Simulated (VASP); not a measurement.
# ZrCd (P4/nmm) in VASP: further runs, part 2 of 2

VASP 6.6.1. The steps go on from the part before.

**4. Single point, PBEsol**

This run uses another cell than the first one, of 20.04 Å³/atom.

The input, INCAR:

```
PREC = Accurate
ENCUT = 520
EDIFF = 1E-7
ISMEAR = 1
SIGMA = 0.15
LREAL = False
LASPH = True
NELM = 60
ALGO = Normal
ISIF = 2
LWAVE = False
LCHARG = False
GGA = PS
NBANDS = 32
```

The input, KPOINTS:

```
Automatic mesh
0
Gamma
  7 7 3
```

The input, POSCAR:

```
ZrCd
1.0
    3.0259832768      0.0000000000      0.0000000000
    0.0000000000      3.0259832768      0.0000000000
    0.0000000000      0.0000000000      8.7555348764
Zr Cd
2 2
Direct
    0.0000000000      0.5000000000      0.8716158743
    0.5000000000      0.0000000000      0.1283841257
    0.0000000000      0.5000000000      0.3824400893
    0.5000000000      0.0000000000      0.6175599107
```

Potentials or basis: VASP PAW PBE potentials, release 64 (Zr_sv, Cd).

On the command line:

```sh
$ cat potpaw_PBE.64/Zr_sv/POTCAR potpaw_PBE.64/Cd/POTCAR > POTCAR
$ mpirun -np 1 vasp_std > vasp.out
```

OUTCAR:

```text
PREC = Accurate
   ENCUT = 520
   EDIFF = 1E-7
   ISMEAR = 1
   LREAL = False
   LASPH = True
   NELM = 60
   ISIF = 2
   GGA = PS

 ion  position               nearest neighbor table
   1  0.000  0.500  0.872-   4 3.09   4 3.09   4 3.09   4 3.09   2 3.10   2 3.10   2 3.10   2 3.10

   2  0.500  0.000  0.128-   3 3.09   3 3.09   3 3.09   3 3.09   1 3.10   1 3.10   1 3.10   1 3.10

   3  0.000  0.500  0.382-   4 2.97   4 2.97   4 2.97   4 2.97   2 3.09   2 3.09   2 3.09   2 3.09

   4  0.500  0.000  0.618-   3 2.97   3 2.97   3 2.97   3 2.97   1 3.09   1 3.09   1 3.09   1 3.09

  LATTYP: Found a simple tetragonal cell.
 ALAT       =     3.0259832768
 C/A-ratio  =     2.8934511778

  Lattice vectors:

 A1 = (   3.0259832768,   0.0000000000,   0.0000000000)
 A2 = (   0.0000000000,   3.0259832768,   0.0000000000)
 A3 = (   0.0000000000,   0.0000000000,   8.7555348764)

Analysis of symmetry for initial positions (statically):
=====================================================================
 Subroutine PRICEL returns:
 Original cell was already a primitive cell.

 Routine SETGRP: Setting up the symmetry group for a
 simple tetragonal supercell.

 Subroutine GETGRP returns: Found 16 space group operations
 (whereof  8 operations were pure point group operations)
 out of a pool of 16 trial point group operations.

The static configuration has the point symmetry D_2d.
 The point group associated with its full space group is D_4h.

Analysis of symmetry for dynamics (positions and initial velocities):
=====================================================================
 Subroutine PRICEL returns:
 Original cell was already a primitive cell.

 Routine SETGRP: Setting up the symmetry group for a
 simple tetragonal supercell.

 Subroutine GETGRP returns: Found 16 space group operations
 (whereof  8 operations were pure point group operations)
 out of a pool of 16 trial point group operations.

The dynamic configuration has the point symmetry D_2d.
 The point group associated with its full space group is D_4h.

 Subroutine INISYM returns: Found 16 space group operations
 (whereof  8 operations are pure point group operations),
 and found     1 'primitive' translations

----------------------------------------------------------------------------------------

                                     Primitive cell

  volume of cell :      80.1707

  direct lattice vectors                    reciprocal lattice vectors
     3.025983277  0.000000000  0.000000000     0.330471093  0.000000000  0.000000000
     0.000000000  3.025983277  0.000000000     0.000000000  0.330471093  0.000000000
     0.000000000  0.000000000  8.755534876     0.000000000  0.000000000  0.114213468

  length of vectors
     3.025983277  3.025983277  8.755534876     0.330471093  0.330471093  0.114213468

  position of ions in fractional coordinates (direct lattice)
     0.000000000  0.500000000  0.871615874
     0.500000000  0.000000000  0.128384126
     0.000000000  0.500000000  0.382440089
     0.500000000  0.000000000  0.617559911

  ion indices of the primitive-cell ions
   primitive index   ion index
                 1           1
                 2           2
[... 25 lines left out ...]
 ===========================================

 Found     20 irreducible k-points:

 Following reciprocal coordinates:
            Coordinates               Weight
  0.000000  0.000000  0.000000      1.000000
  0.142857  0.000000  0.000000      4.000000
  0.285714  0.000000  0.000000      4.000000
  0.428571  0.000000  0.000000      4.000000
  0.142857  0.142857  0.000000      4.000000
  0.285714  0.142857  0.000000      8.000000
[... 12 lines left out ...]
  0.428571  0.285714  0.333333     16.000000
  0.428571  0.428571  0.333333      8.000000
   k-points           NKPTS =     20   k-points in BZ     NKDIM =     20   number of bands    NBANDS=     32
   number of dos      NEDOS =    301   number of ions     NIONS =      4
   total plane-waves  NPLWV =  40320
   dimension x,y,z NGX =    24 NGY =   24 NGZ =   70
   dimension x,y,z NGXF=    48 NGYF=   48 NGZF=  140
   ions per type =               2   2
   NGX,Y,Z   is equivalent  to a cutoff of  13.19, 13.19, 13.29 a.u.
   NGXF,Y,Z  is equivalent  to a cutoff of  26.37, 26.37, 26.58 a.u.
 SYSTEM =  unknown system
   PREC   = accura    normal or accurate (medium, high low for compatibility)
   ISTART =      0    job   : 0-new  1-cont  2-samecut
   ICHARG =      2    charge: 1-file 2-atom 10-const
   ISPIN  =      1    spin polarized calculation?
   LNONCOLLINEAR =      F non collinear calculations
   LSORBIT =      F    spin-orbit coupling
   LASPH  =      T    aspherical Exc in radial PAW
   ENCUT  =  520.0 eV  38.22 Ry    6.18 a.u.   5.63  5.63 16.28*2*pi/ulx,y,z
   NELM   =     60;   NELMIN=  2; NELMDL= -5     # of ELM steps
   EDIFF  = 0.1E-06   stopping-criterion for ELM
   LREAL  =      F    real-space projection
   EDIFFG = 0.1E-05   stopping-criterion for IOM
   NSW    =      0    number of steps for IOM
   IBRION =     -1    ionic relax: 0-MD 1-quasi-New 2-CG
   NFREE  =      0    steps in history (QN), initial steepest desc. (CG)
   ISIF   =      2    stress and relaxation
   ISYM   =      2    0-nonsym 1-usesym 2-fastsym
   POTIM  = 0.5000    time-step for ionic-motion
   TEBEG  =    0.0;   TEEND  =   0.0 temperature during run
   PSTRESS=    0.0 pullay stress
   NELECT =      48.0000    total number of electrons
   NUPDOWN=      -1.0000    fix difference up-down
   EMIN   =  10.00;   EMAX   =-10.00  energy-range for DOS
   EFERMI =   0.00;   METHOD = LEGACY
   ISMEAR =     1;   SIGMA  =   0.15  broadening in eV -4-tet -1-fermi 0-gaus
   EFERMI_NEDOS =   21; number of points for ismear=-14 and -15
   IALGO  =     38    algorithm
   IMIX   =      4    mixing-type and parameters
     AMIX     =   0.40;   BMIX     =  1.00
     AMIX_MAG =   1.60;   BMIX_MAG =  1.00
  volume/ion in A,a.u.               =      20.04       135.25
  Fermi-wavevector in a.u.,A,eV,Ry     =   1.379802  2.607447 25.903488  1.903853
  Thomas-Fermi vector in A             =   2.504738
   LORBIT       =      0    0 simple, 1 ext, 2 COOP (PROOUT), +10 PAW based schemes
   GGA     = PS    functional components
   LHFCALC =     F    Hartree Fock is set to
   AEXX    =    0.0000 exact exchange contribution
   IVDW    =     0    specifies the selected vdW correction
   LEPSILON=     F    determine dielectric tensor
   LRPA    =     F    only Hartree local field effects (RPA)
 non-spin polarized calculation
 Methfessel and Paxton  Order N= 1 SIGMA  =   0.15
  energy-cutoff  :      520.00
  volume of cell :       80.17
 maximum number of plane-waves:      2176
 NGX is ok and might be reduce to    24
   NGX = 11   NGY = 11   NGZ = 33

 number of electron      47.9999991 magnetization

 Free energy of the ion-electron system (eV)
  ---------------------------------------------------
  ext. energy  EPLUGINS =         0.00000000
  ---------------------------------------------------
  free energy    TOTEN  =       -21.07440708 eV

  energy without entropy =      -21.07025230  energy(sigma->0) =      -21.07302215

 E-fermi :   6.8620     XC(G=0): -11.7877

 val. band max:        6.8154510219   @ k =   0.4286   0.0000   0.3333
 cond. band min:       6.8665455785   @ k =   0.4286   0.1429   0.3333
 fundamental gap:      0.0510945566
 Fermi energy:         6.8619839952

 k-point     1 :       0.0000    0.0000    0.0000
  band No.  band energies     occupation
      1     -41.6318      2.00000
      2     -41.4959      2.00000
      3     -20.0354      2.00000
      4     -19.4014      2.00000
      5     -19.3045      2.00000
      6     -19.3045      2.00000
[... 689 lines left out ...]
     31      11.4228      0.00000
     32      11.6475      0.00000

------------------------ aborting loop because EDIFF is reached ----------------------------------------

  FORCE on cell =-STRESS in cart. coord.  units (eV):
  Direction    XX          YY          ZZ          XY          YZ          ZX
  --------------------------------------------------------------------------------------
  -------------------------------------------------------------------------------------
  Total        2.7059089      2.7059089      2.6298164      0.0000000      0.0000000      0.0000000
  in kB       54.0764317     54.0764317     52.5557563      0.0000000      0.0000000      0.0000000
  external PRESSURE =      53.5695399 kB  Pullay stress =       0.0000000 kB

 VOLUME and BASIS-vectors are now :
 -----------------------------------------------------------------------------
  energy-cutoff  :      520.00
  volume of cell :       80.17
      direct lattice vectors                 reciprocal lattice vectors
     3.025983277  0.000000000  0.000000000     0.330471093  0.000000000  0.000000000
     0.000000000  3.025983277  0.000000000     0.000000000  0.330471093  0.000000000
     0.000000000  0.000000000  8.755534876     0.000000000  0.000000000  0.114213468

 POSITION                                       TOTAL-FORCE (eV/Angst)
 -----------------------------------------------------------------------------------
      0.00000      1.51299      7.63146         0.000000      0.000000      0.017102
      1.51299      0.00000      1.12407        -0.000000      0.000000     -0.017102
      0.00000      1.51299      3.34847         0.000000      0.000000     -0.023185
      1.51299      0.00000      5.40707        -0.000000      0.000000      0.023185
 -----------------------------------------------------------------------------------
    total drift:                                0.000000      0.000000      0.000000

  FREE ENERGIE OF THE ION-ELECTRON SYSTEM (eV)
  ---------------------------------------------------
  free  energy   TOTEN  =       -21.0744070789 eV

  energy  without entropy=      -21.0702523031  energy(sigma->0) =      -21.07302215
```

Wall time 35 s (1 thread of AMD EPYC 9R45 (Zen 5), shared host); peak memory 0.17 GiB.

Results:

* Free energy: -21.0744 eV
* Pressure: 5.4 GPa
* Largest force: 0.023 eV/Å
* Band gap on the k mesh: zero (bands 24 and 25 overlap by 0.36 eV)

Forces on the atoms (eV/Å):
```
Zr   0.000  0.000  0.017
Zr   0.000  0.000 -0.017
Cd   0.000  0.000 -0.023
Cd   0.000  0.000  0.023
```

Levels at points of the mesh, in eV from the Fermi level:
```tsv
k point	band 21	band 22	band 23	band 24	band 25	band 26	band 27	band 28
(0.00, 0.00, 0.00)	-4.38	-2.13	-1.86	-0.36	0.95	2.00	2.05	2.05
```

Caveat: the cell stands under pressure; the PAW data sets were made with another functional, which shifts forces and pressure a little.

**5. Single point, PBEsol**

This run uses another cell than the first one, of 21.06 Å³/atom.

The input, INCAR:

```
SYSTEM = ZrCd
ALGO = Normal
EDIFF = 1E-6
ENCUT = 520
GGA = PS
ISIF = 2
ISMEAR = 1
LASPH = .TRUE.
LCHARG = .TRUE.
LELF = .TRUE.
LREAL = .FALSE.
LVHAR = .TRUE.
LWAVE = .FALSE.
NBANDS = 32
NELM = 100
PREC = Accurate
SIGMA = 0.15
```

The input, KPOINTS:

```
k-points
0
G
  7 7 3
  0 0 0
```

The input, POSCAR:

```
ZrCd
1.0
    3.0793796849      0.0000000000      0.0000000000
    0.0000000000      3.0793796849      0.0000000000
    0.0000000000      0.0000000000      8.8833717822
Zr Cd
2 2
Direct
    0.0000000000      0.5000000000      0.8726610572
    0.5000000000      0.0000000000      0.1273389428
    0.0000000000      0.5000000000      0.3813373856
    0.5000000000      0.0000000000      0.6186626144
```

On the command line:

```sh
$ cat potpaw_PBE.64/Zr_sv/POTCAR potpaw_PBE.64/Cd/POTCAR > POTCAR
$ mpirun -np 1 vasp_std > vasp.out
```

Run time: 32 s. Hardware: 1 thread of AMD EPYC 9R45 (Zen 5), shared host; peak memory 0.18 GiB.

It converged, with:

| Quantity | Value |
| --- | --- |
| Free energy | -21.1454 eV |
| Pressure | 0.3 GPa |
| Largest force | 0.019 eV/Å |
| Band gap on the k mesh | zero (bands 24 and 25 overlap by 0.36 eV) |

Forces in eV/Å, atoms in the order of the input:
```
Zr   0.000  0.000  0.005
Zr   0.000  0.000 -0.005
Cd   0.000  0.000 -0.019
Cd   0.000  0.000  0.019
```

Stress tensor (GPa, compression positive):
```
0.35 0.00 0.00
0.00 0.35 0.00
0.00 0.00 0.24
```

Levels at points of the mesh, in eV from the Fermi level:
| k point | band 21 | band 22 | band 23 | band 24 | band 25 | band 26 | band 27 | band 28 |
| --- | --- | --- | --- | --- | --- | --- | --- | --- |
| (0.00, 0.00, 0.00) | -4.33 | -2.04 | -1.76 | -0.29 | 0.89 | 1.93 | 1.93 | 1.98 |

Caveat: the PAW data sets were made with another functional, which shifts forces and pressure a little.

**6. Relaxation of cell and atoms, PBEsol**

This run uses another cell than the first one, of 21.84 Å³/atom.

The input, INCAR:

```
PREC = Accurate
ENCUT = 600
EDIFF = 1E-6
ISMEAR = 1
SIGMA = 0.15
LREAL = False
LASPH = True
NELM = 100
ALGO = Normal
ISIF = 3
LWAVE = False
LCHARG = False
GGA = PS
IBRION = 2
NSW = 60
EDIFFG = -0.01
```

The input, KPOINTS:

```
regular mesh
0
Gamma
  7 7 3
```

The input, POSCAR:

```
ZrCd
1.0
    3.1028460000      0.0000000000      0.0000000000
    0.0000000000      3.1028460000      0.0000000000
    0.0000000000      0.0000000000      9.0733160000
Zr Cd
2 2
Direct
    0.0000000000      0.5000000000      0.8735440000
    0.5000000000      0.0000000000      0.1264560000
    0.0000000000      0.5000000000      0.3811660000
    0.5000000000      0.0000000000      0.6188340000
```

Potentials or basis: VASP PAW PBE potentials, release 64 (Zr_sv, Cd).

On the command line:

```sh
$ cat potpaw_PBE.64/Zr_sv/POTCAR potpaw_PBE.64/Cd/POTCAR > POTCAR
$ mpirun -np 1 vasp_std > vasp.out
```

Run time: 2.7 min. Hardware: 1 thread of AMD EPYC 9R45 (Zen 5), shared host; peak memory 0.23 GiB.

Results (log left out):

- Free energy: -21.1477 eV
- Relaxed volume: 21.13 Å³/atom
- Relaxed cell: a = 3.084 Å, b = 3.084 Å, c = 8.888 Å, α = 90.00°, β = 90.00°, γ = 90.00°
- Space group after relaxing (to 0.1 Å): P4/nmm (No. 129)
- Energy gained by relaxing: 7.4 meV/atom
- Ionic steps: 7
- Pressure after relaxing: 0.0 GPa
- Largest force after relaxing: 0.009 eV/Å
- Band gap on the k mesh: zero (bands 24 and 25 overlap by 0.37 eV)

Forces in eV/Å, atoms in the order of the input:
```
Zr   0.000  0.000 -0.005
Zr   0.000  0.000  0.005
Cd   0.000  0.000  0.009
Cd   0.000  0.000 -0.009
```

Step by step:
| step | energy change (eV) | largest force (eV/Å) | pressure (GPa) | volume (Å³) |
| --- | --- | --- | --- | --- |
| 1 | 0.0000 | 0.0832 | -2.93 | 87.35 |
| 2 | -0.0121 | 0.1414 | 2.53 | 82.40 |
| 3 | -0.0284 | 0.0415 | 0.03 | 84.48 |
| 4 | -0.0290 | 0.0392 | 0.02 | 84.50 |
| 5 | -0.0296 | 0.0275 | -0.02 | 84.55 |
| 6 | -0.0296 | 0.0293 | -0.01 | 84.55 |
| 7 | -0.0297 | 0.0093 | -0.02 | 84.52 |

Final structure:
```
Zr Cd
1.0
     3.08373    0.00000    0.00000
     0.00000    3.08373    0.00000
     0.00000    0.00000    8.88843
Zr Cd
2 2
Direct
  0.00000 0.50000 0.87286
  0.50000 0.00000 0.12714
  0.00000 0.50000 0.38078
  0.50000 0.00000 0.61922
```

Levels at points of the mesh, in eV from the Fermi level:
| k point | band 20 | band 21 | band 22 | band 23 | band 24 | band 25 | band 26 | band 27 | band 28 |
| --- | --- | --- | --- | --- | --- | --- | --- | --- | --- |
| (0.00, 0.00, 0.00) | -5.28 | -4.33 | -2.04 | -1.76 | -0.29 | 0.90 | 1.92 | 1.92 | 1.99 |

Caveat: the PAW data sets were made with another functional, which shifts forces and pressure a little.

**7. Summary**

| task | cell | cutoff (eV) | gap on the mesh (eV) | pressure (GPa) | largest force (eV/Å) |
| --- | --- | --- | --- | --- | --- |
| single point | a = 2.905, b = 2.905, c = 8.530 Å, 4 atoms, atomic positions A | 520 | none | 20.6 | 0.05 |
| single point | a = 2.980, b = 2.980, c = 8.665 Å, 4 atoms, atomic positions B | 520 | none | 10.5 | 0.03 |
| single point | a = 3.026, b = 3.026, c = 8.756 Å, 4 atoms, atomic positions C | 520 | none | 5.4 | 0.02 |
| single point | a = 3.079, b = 3.079, c = 8.883 Å, 4 atoms, atomic positions D | 520 | none | 0.3 | 0.02 |
| relaxation of cell and atoms | relaxed from a = 3.103, b = 3.103, c = 9.073 Å, 4 atoms, atomic positions E | 600 | none | 0.0 | 0.01 |

Alike in all rows: level PBEsol; potentials or basis VASP PAW PBE potentials, release 64 (Zr_sv, Cd); no spin polarisation; k mesh 7 × 7 × 3; smearing methfessel-paxton 0.15 eV.

Caveats: the PAW data sets were made with another functional, which shifts forces and pressure a little; the cell stands under pressure (at least some runs).

Absolute energies hang on the potentials; compare differences alone.

The gap in the log of VASP goes by the Fermi energy; the results here count the filled bands.